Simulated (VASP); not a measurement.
# GdPd3: pressure against volume scale, fitted and tested on a withheld row

The database entry behind the starting cell differs from later determinations by our own check (about 0.3 % short), so it need not match the best structure at ambient conditions.

System: GdPd3, 2 Gd and 6 Pd in the cell, space group Pm-3m. From the study “GdPd3: structure and properties in VASP”.

Method: LDA, DFT+U (Gd f 5 eV), spin-polarised from an antiferromagnetic start; plane waves and PAW (Gd, Pd) (VASP 6.6.1). Settings shared by all rows: PAW datasets (Gd, Pd), PAW release PBE 64, 5×5×5 k-mesh, ENCUT 450 eV, ISMEAR 1, SIGMA 0.2 eV, starting moments 6.894 -6.894 0 0 0 0 0 0 μB. Of 4 collinear starts at LDA + U, the lowest ends antiferromagnetic, q = (1/2, 1/2, 1/2); experiment finds antiferromagnetic order below 6.5 K (arxiv:1611.01672), whose pattern may be longer, canted or incommensurate, which these cells can't show. Spin-orbit coupling is left out, and with elements this heavy it would split and shift bands near the Fermi level. The k-sampling is coarse for a metal, so the Fermi level, moments, pressures and the shape of the cell carry errors. Only a few collinear orders were tried, on the cell as listed. Modes at Γ alone can't show that the crystal is stable at other wave vectors.

Results; the value marked ? is withheld:

| volume scale | pressure (GPa) |
| --- | --- |
| 0.94 | 11.54 |
| 0.96 | ? |
| 0.98 | 3.36 |
| 1 | 0.01 |
| 1.02 | -3.03 |
| 1.04 | -5.79 |
| 1.06 | -8.12 |

What pressure should the row at volume scale = 0.96 hold? Fit a suitable law to the other rows.

**Law.** The bulk modulus is B = −dP/d ln V, and it changes with volume, so the pressure is fitted as a parabola in u = ln(V/1). In symbols, P = c0 + c1 u + c2 u², with pressure in GPa.

**Fit.** Least squares on 6 rows gives c0 = -0.01832, c1 = -162.067 and c2 = 396.027.

```csv
volume scale,u,computed,fit,computed − fit
0.94,-0.061875,11.54,11.526,0.014
0.98,-0.020203,3.36,3.418,-0.058
1,0,0.01,-0.018,0.028
1.02,0.019803,-3.03,-3.072,0.042
1.04,0.039221,-5.79,-5.766,-0.024
1.06,0.058269,-8.12,-8.117,-0.003
```

At V = 1, where u = 0, the slope gives B = −dP/d ln V = 162 GPa. The fit crosses zero pressure at u = -1.1e-4, V = 0.9999.

**Prediction.** At volume scale = 0.96, u = -0.040822, so the law predicts 7.258 GPa. The computed value is 7.23 GPa, 0.028 below the prediction (0.4 % of it). The row lies between fitted rows, so this is an interpolation. The miss is about equal to the rms residual of the fit, 0.033.

Measured cost of this study's runs, whether or not they are used above (VASP, SCF, LDA+U, spin-polarised, GdPd3, 8 atoms, k-mesh 5×5×5, cutoff 450 eV): 7 runs, 73 to 85 s each, on 8 MPI ranks of Intel Xeon Platinum 8259CL at 2.50GHz (Skylake/Cascade Lake), shared host.

[Lines on the potential files, build, host, timing and source positions are cut from VASP's logs without a mark.]

[Logs are printed without paths, hosts, clocks, repeated set-up lines and the standing remarks that a program may print on its own settings, such as how far it seeks lower states.]

[Hosts, paths, dates, database ids (printed as entryN), source tags and the programs' standing remarks are cut or masked in the printed files.]

[A measured line is paired with the nearest computed mode of its activity, which favours agreement.]

[In band tables of VASP the shares of atoms and orbitals are scaled to a sum of 1 inside the atoms' spheres.]
